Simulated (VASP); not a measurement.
# TiRh3 (P1) in VASP: single point with r2SCAN

Aim: the single point of TiRh3 with r2SCAN.

All numbers are computed with VASP 6.6.1; they aren't measurements. Logs are shortened: lines on timing, memory, paths and dates and some standing lists are left out, and cuts for length are marked.

## Step 1: The cell of the first run

The typed cell holds 8 atoms: a = 7.625 Å, b = 3.813 Å, c = 3.813 Å, α = 90.00°, β = 90.00°, γ = 90.00°.

## Step 2: Single point, r2SCAN

POSCAR

```
TiRh3
1.0
    7.6252190000      0.0000000000      0.0000000000
    0.0000000000      3.8126090000      0.0000000000
    0.0000000000      0.0000000000      3.8126090000
Ti Rh
2 6
Direct
   -0.0164438556      0.0107359554     -0.0040914240
    0.4946305149     -0.0131183135     -0.0227162030
    0.0024704864      0.4858623058      0.5172463266
    0.2420300322      0.0078248255      0.4986999716
    0.2508535165      0.4992397594     -0.0085450672
    0.5075925032      0.5058407510      0.4921947150
    0.7530303064      0.0003821530      0.5051270665
    0.7526535303      0.4944679614     -0.0145005690
```

INCAR.step1

```
SYSTEM = TiRh3
PREC = Accurate ; ENCUT = 440
ISMEAR = 0 ; SIGMA = 0.3
LREAL = .FALSE. ; LASPH = .TRUE.
NELM = 120 ; NBANDS = 67
GGA = PE ; ALGO = Normal
EDIFF = 1E-5 ; LWAVE = .TRUE.
LCHARG = .FALSE. ; GGA_COMPAT = .FALSE.
```

INCAR.step2

```
SYSTEM = TiRh3
PREC = Accurate ; ENCUT = 440
EDIFF = 1E-6 ; ISMEAR = 0
SIGMA = 0.3 ; LREAL = .FALSE.
LASPH = .TRUE. ; NELM = 120
ALGO = Normal ; ISIF = 2
LWAVE = .FALSE. ; LCHARG = .TRUE.
METAGGA = R2SCAN ; LMIXTAU = .TRUE.
LELF = .TRUE. ; LVHAR = .TRUE.
NBANDS = 67 ; ISTART = 1
GGA_COMPAT = .FALSE.
```

KPOINTS

```
Automatic mesh
0
G
  1 1 1
  0 0 0
```

Potentials or basis: VASP PAW PBE potentials, release 64 (Ti_sv, Rh_pv).

Launch:

```
$ cat potpaw_PBE.64/Ti_sv/POTCAR potpaw_PBE.64/Rh_pv/POTCAR > POTCAR
$ cp INCAR.step1 INCAR
$ mpirun -np 1 vasp_gam > vasp.out
$ cp INCAR.step2 INCAR
$ mpirun -np 1 vasp_gam > vasp.out
```

OUTCAR:

```text
SYSTEM = TiRh3
   PREC = Accurate
   ENCUT = 440
   EDIFF = 1E-6
   ISMEAR = 0
   LREAL = .FALSE.
   LASPH = .TRUE.
   NELM = 120
   ISIF = 2
   METAGGA = R2SCAN
   ISTART = 1

 ion  position               nearest neighbor table
   1  0.984  0.011  0.996-   8 2.55   7 2.57   3 2.58   7 2.62   8 2.64   3 2.69   3 2.71   4 2.73
                             4 2.75   5 2.76   5 2.82   3 2.82
   2  0.495  0.987  0.977-   6 2.61   5 2.63   4 2.65   7 2.67   6 2.69   5 2.70   6 2.71   8 2.72
                             8 2.76   4 2.77   6 2.79   7 2.82
   3  0.002  0.486  0.517-   1 2.58   4 2.58   8 2.61   5 2.62   7 2.65   1 2.69   4 2.70   1 2.71
                             7 2.73   5 2.76   8 2.78   1 2.82
   4  0.242  0.008  0.499-   3 2.58   5 2.65   2 2.65   5 2.69   5 2.70   3 2.70   1 2.73   5 2.74
                             1 2.75   2 2.77   6 2.78   6 2.79
   5  0.251  0.499  0.991-   3 2.62   2 2.63   4 2.65   4 2.69   2 2.70   4 2.70   6 2.73   6 2.73
                             4 2.74   3 2.76   1 2.76   1 2.82
   6  0.508  0.506  0.492-   2 2.61   8 2.65   7 2.66   7 2.69   8 2.69   2 2.69   2 2.71   5 2.73
                             5 2.73   4 2.78   4 2.79   2 2.79
   7  0.753  0.000  0.505-   1 2.57   1 2.62   8 2.63   3 2.65   6 2.66   8 2.66   2 2.67   6 2.69
                             3 2.73   8 2.73   8 2.77   2 2.82
   8  0.753  0.494  0.985-   1 2.55   3 2.61   7 2.63   1 2.64   6 2.65   7 2.66   6 2.69   2 2.72
                             7 2.73   2 2.76   7 2.77   3 2.78

  LATTYP: Found a simple tetragonal cell.
 ALAT       =     3.8126090000
 C/A-ratio  =     2.0000002623

  Lattice vectors:

 A1 = (   0.0000000000,   3.8126090000,   0.0000000000)
 A2 = (   0.0000000000,   0.0000000000,   3.8126090000)
 A3 = (   7.6252190000,   0.0000000000,   0.0000000000)

Analysis of symmetry for initial positions (statically):
=====================================================================
 Subroutine PRICEL returns:
 Original cell was already a primitive cell.

 Routine SETGRP: Setting up the symmetry group for a
 simple tetragonal supercell.

 Subroutine GETGRP returns: Found  1 space group operations
 (whereof  1 operations were pure point group operations)
 out of a pool of 16 trial point group operations.

The static configuration has the point symmetry C_1 .

Analysis of symmetry for dynamics (positions and initial velocities):
=====================================================================
 Subroutine PRICEL returns:
 Original cell was already a primitive cell.

 Routine SETGRP: Setting up the symmetry group for a
 simple tetragonal supercell.

 Subroutine GETGRP returns: Found  1 space group operations
 (whereof  1 operations were pure point group operations)
 out of a pool of 16 trial point group operations.

The dynamic configuration has the point symmetry C_1 .

 Subroutine INISYM returns: Found  1 space group operations
 (whereof  1 operations are pure point group operations),
 and found     1 'primitive' translations

----------------------------------------------------------------------------------------

                                     Primitive cell

  volume of cell :     110.8401

  direct lattice vectors                    reciprocal lattice vectors
     7.625219000  0.000000000  0.000000000     0.131143774  0.000000000  0.000000000
     0.000000000  3.812609000  0.000000000     0.000000000  0.262287583  0.000000000
     0.000000000  0.000000000  3.812609000     0.000000000  0.000000000  0.262287583

  length of vectors
     7.625219000  3.812609000  3.812609000     0.131143774  0.262287583  0.262287583

  position of ions in fractional coordinates (direct lattice)
     0.983556144  0.010735955  0.995908576
     0.494630515  0.986881686  0.977283797
     0.002470486  0.485862306  0.517246327
     0.242030032  0.007824826  0.498699972
     0.250853517  0.499239759  0.991454933
     0.507592503  0.505840751  0.492194715
     0.753030306  0.000382153  0.505127067
     0.752653530  0.494467961  0.985499431

  ion indices of the primitive-cell ions
   primitive index   ion index
                 1           1
                 2           2
                 3           3
                 4           4
                 5           5
                 6           6
                 7           7
                 8           8

----------------------------------------------------------------------------------------

 KPOINTS: Automatic mesh

Automatic generation of k-mesh.
 Grid dimensions read from file:
 generate k-points for:    1    1    1

 Generating k-lattice:

  Cartesian coordinates                     Fractional coordinates (reciprocal lattice)
     0.131143774  0.000000000  0.000000000     1.000000000  0.000000000  0.000000000
     0.000000000  0.262287583  0.000000000     0.000000000  1.000000000  0.000000000
     0.000000000  0.000000000  0.262287583     0.000000000  0.000000000  1.000000000

  Length of vectors
     0.131143774  0.262287583  0.262287583

  Shift w.r.t. Gamma in fractional coordinates (k-lattice)
     0.000000000  0.000000000  0.000000000

 Subroutine IBZKPT returns following result:
 ===========================================

 Found      1 irreducible k-points:

 Following reciprocal coordinates:
            Coordinates               Weight
  0.000000  0.000000  0.000000      1.000000
   k-points           NKPTS =      1   k-points in BZ     NKDIM =      1   number of bands    NBANDS=     67
   number of dos      NEDOS =    301   number of ions     NIONS =      8
   total plane-waves  NPLWV =  42336
   dimension x,y,z NGX =    54 NGY =   28 NGZ =   28
   dimension x,y,z NGXF=   108 NGYF=   56 NGZF=   56
   ions per type =               2   6
   NGX,Y,Z   is equivalent  to a cutoff of  11.77, 12.21, 12.21 a.u.
   NGXF,Y,Z  is equivalent  to a cutoff of  23.55, 24.42, 24.42 a.u.
 SYSTEM =  TiRh3
   PREC   = accura    normal or accurate (medium, high low for compatibility)
   ISTART =      1    job   : 0-new  1-cont  2-samecut
   ICHARG =      0    charge: 1-file 2-atom 10-const
   ISPIN  =      1    spin polarized calculation?
   LNONCOLLINEAR =      F non collinear calculations
   LSORBIT =      F    spin-orbit coupling
   LASPH  =      T    aspherical Exc in radial PAW
   ENCUT  =  440.0 eV  32.34 Ry    5.69 a.u.  13.04  6.52  6.52*2*pi/ulx,y,z
   NELM   =    120;   NELMIN=  2; NELMDL=  0     # of ELM steps
   EDIFF  = 0.1E-05   stopping-criterion for ELM
   LREAL  =      F    real-space projection
   EDIFFG = 0.1E-04   stopping-criterion for IOM
   NSW    =      0    number of steps for IOM
   IBRION =     -1    ionic relax: 0-MD 1-quasi-New 2-CG
   NFREE  =      0    steps in history (QN), initial steepest desc. (CG)
   ISIF   =      2    stress and relaxation
   ISYM   =      2    0-nonsym 1-usesym 2-fastsym
   POTIM  = 0.5000    time-step for ionic-motion
   TEBEG  =    0.0;   TEEND  =   0.0 temperature during run
   PSTRESS=    0.0 pullay stress
   NELECT =     114.0000    total number of electrons
   NUPDOWN=      -1.0000    fix difference up-down
   EMIN   =  10.00;   EMAX   =-10.00  energy-range for DOS
   EFERMI =   0.00;   METHOD = LEGACY
   ISMEAR =     0;   SIGMA  =   0.30  broadening in eV -4-tet -1-fermi 0-gaus
   EFERMI_NEDOS =   21; number of points for ismear=-14 and -15
   IALGO  =     38    algorithm
   IMIX   =      4    mixing-type and parameters
     AMIX     =   0.40;   BMIX     =  1.00
     AMIX_MAG =   1.60;   BMIX_MAG =  1.00
  volume/ion in A,a.u.               =      13.86        93.50
  Fermi-wavevector in a.u.,A,eV,Ry     =   1.652510  3.122792 37.154655  2.730790
  Thomas-Fermi vector in A             =   2.741107
   LORBIT       =      0    0 simple, 1 ext, 2 COOP (PROOUT), +10 PAW based schemes
   METAGGA = R2SCAN    functional components
   LHFCALC =     F    Hartree Fock is set to
   AEXX    =    0.0000 exact exchange contribution
   IVDW    =     0    specifies the selected vdW correction
   LEPSILON=     F    determine dielectric tensor
   LRPA    =     F    only Hartree local field effects (RPA)
 non-spin polarized calculation
 Gauss-broadening in eV      SIGMA  =   0.30
  energy-cutoff  :      440.00
  volume of cell :      110.84
 maximum number of plane-waves:      1178
 NGX is ok and might be reduce to    54
   NGX = 27   NGY = 13   NGZ = 13

 number of electron     114.0000000 magnetization

 Free energy of the ion-electron system (eV)
  ---------------------------------------------------
  ext. energy  EPLUGINS =         0.00000000
  ---------------------------------------------------
  free energy    TOTEN  =      -177.22430823 eV

  energy without entropy =     -176.38986896  energy(sigma->0) =     -176.80708860

 E-fermi :  12.8865     XC(G=0): -14.5869

 val. band max:       12.8734179275   @ k =   0.0000   0.0000   0.0000
 cond. band min:      13.0278899697   @ k =   0.0000   0.0000   0.0000
 fundamental gap:      0.1544720422
 Fermi energy:        12.8864861583

 k-point     1 :       0.0000    0.0000    0.0000
  band No.  band energies     occupation
      1     -47.2240      2.00000
      2     -47.1691      2.00000
      3     -36.4257      2.00000
      4     -36.4209      2.00000
      5     -36.3360      2.00000
      6     -36.3170      2.00000
[... 59 lines left out ...]
     66      15.1498      0.00000
     67      15.2041      0.00000

------------------------ aborting loop because EDIFF is reached ----------------------------------------

  FORCE on cell =-STRESS in cart. coord.  units (eV):
  Direction    XX          YY          ZZ          XY          YZ          ZX
  --------------------------------------------------------------------------------------
  -------------------------------------------------------------------------------------
  Total       28.5392854     -6.7452612     -7.1464577     -0.2167163      0.1320998      0.1145764
  in kB      412.5312174    -97.5017694   -103.3010062     -3.1326019      1.9094830      1.6561857
  external PRESSURE =      70.5761473 kB  Pullay stress =       0.0000000 kB

 VOLUME and BASIS-vectors are now :
 -----------------------------------------------------------------------------
  energy-cutoff  :      440.00
  volume of cell :      110.84
      direct lattice vectors                 reciprocal lattice vectors
     7.625219000  0.000000000  0.000000000     0.131143774  0.000000000  0.000000000
     0.000000000  3.812609000  0.000000000     0.000000000  0.262287583  0.000000000
     0.000000000  0.000000000  3.812609000     0.000000000  0.000000000  0.262287583

 POSITION                                       TOTAL-FORCE (eV/Angst)
 -----------------------------------------------------------------------------------
      7.49983      0.04093      3.79701         1.360919     -0.844932      0.473195
      3.77167      3.76259      3.72600         0.120700      0.832652      0.704561
      0.01884      1.85240      1.97206        -0.470753      1.035132     -1.007485
      1.84553      0.02983      1.90135        -0.214455     -0.112633     -0.101437
      1.91281      1.90341      3.78003         1.208769     -0.370348      0.204516
      3.87050      1.92857      1.87655        -1.241851     -0.447405     -0.480906
      5.74202      0.00146      1.92585        -0.223694      0.184202      1.128471
      5.73915      1.88521      3.75732        -0.539634     -0.276668     -0.920915
 -----------------------------------------------------------------------------------
    total drift:                                0.009339      0.000002     -0.001503

  FREE ENERGIE OF THE ION-ELECTRON SYSTEM (eV)
  ---------------------------------------------------
  free  energy   TOTEN  =      -177.2243082348 eV

  energy  without entropy=     -176.3898689552  energy(sigma->0) =     -176.80708860
```

Wall time 2 min (1 thread of Intel Xeon Platinum 8375C at 2.90GHz (Ice Lake), shared host); peak memory 0.2 GiB.

What came out:

```yaml
Free_energy: -177.2243 eV
Pressure: 7.1 GPa
Largest_force: 1.670 eV/Å
```

Forces in eV/Å, atoms in the order of the input:
```
Ti   1.361 -0.845  0.473
Ti   0.121  0.833  0.705
Rh  -0.471  1.035 -1.007
Rh  -0.214 -0.113 -0.101
Rh   1.209 -0.370  0.205
Rh  -1.242 -0.447 -0.481
Rh  -0.224  0.184  1.128
Rh  -0.540 -0.277 -0.921
```

Stress tensor (GPa, compression positive):
```
 41.25  -0.31   0.17
 -0.31  -9.75   0.19
  0.17   0.19 -10.33
```

Levels at points of the mesh, in eV from the Fermi level:
| k point | band 53 | band 54 | band 55 | band 56 | band 57 | band 58 | band 59 | band 60 | band 61 | band 62 |
| --- | --- | --- | --- | --- | --- | --- | --- | --- | --- | --- |
| (0.00, 0.00, 0.00) | -1.47 | -1.31 | -0.36 | -0.11 | -0.01 | 0.14 | 0.17 | 0.19 | 0.21 | 0.92 |

Caveat: the k points lie up to 1.65 Å⁻¹ apart, too coarse for converged energies, forces and pressures; so wide a smearing shifts energies and pressures; the PAW data sets were made with another functional, which shifts forces and pressure a little.
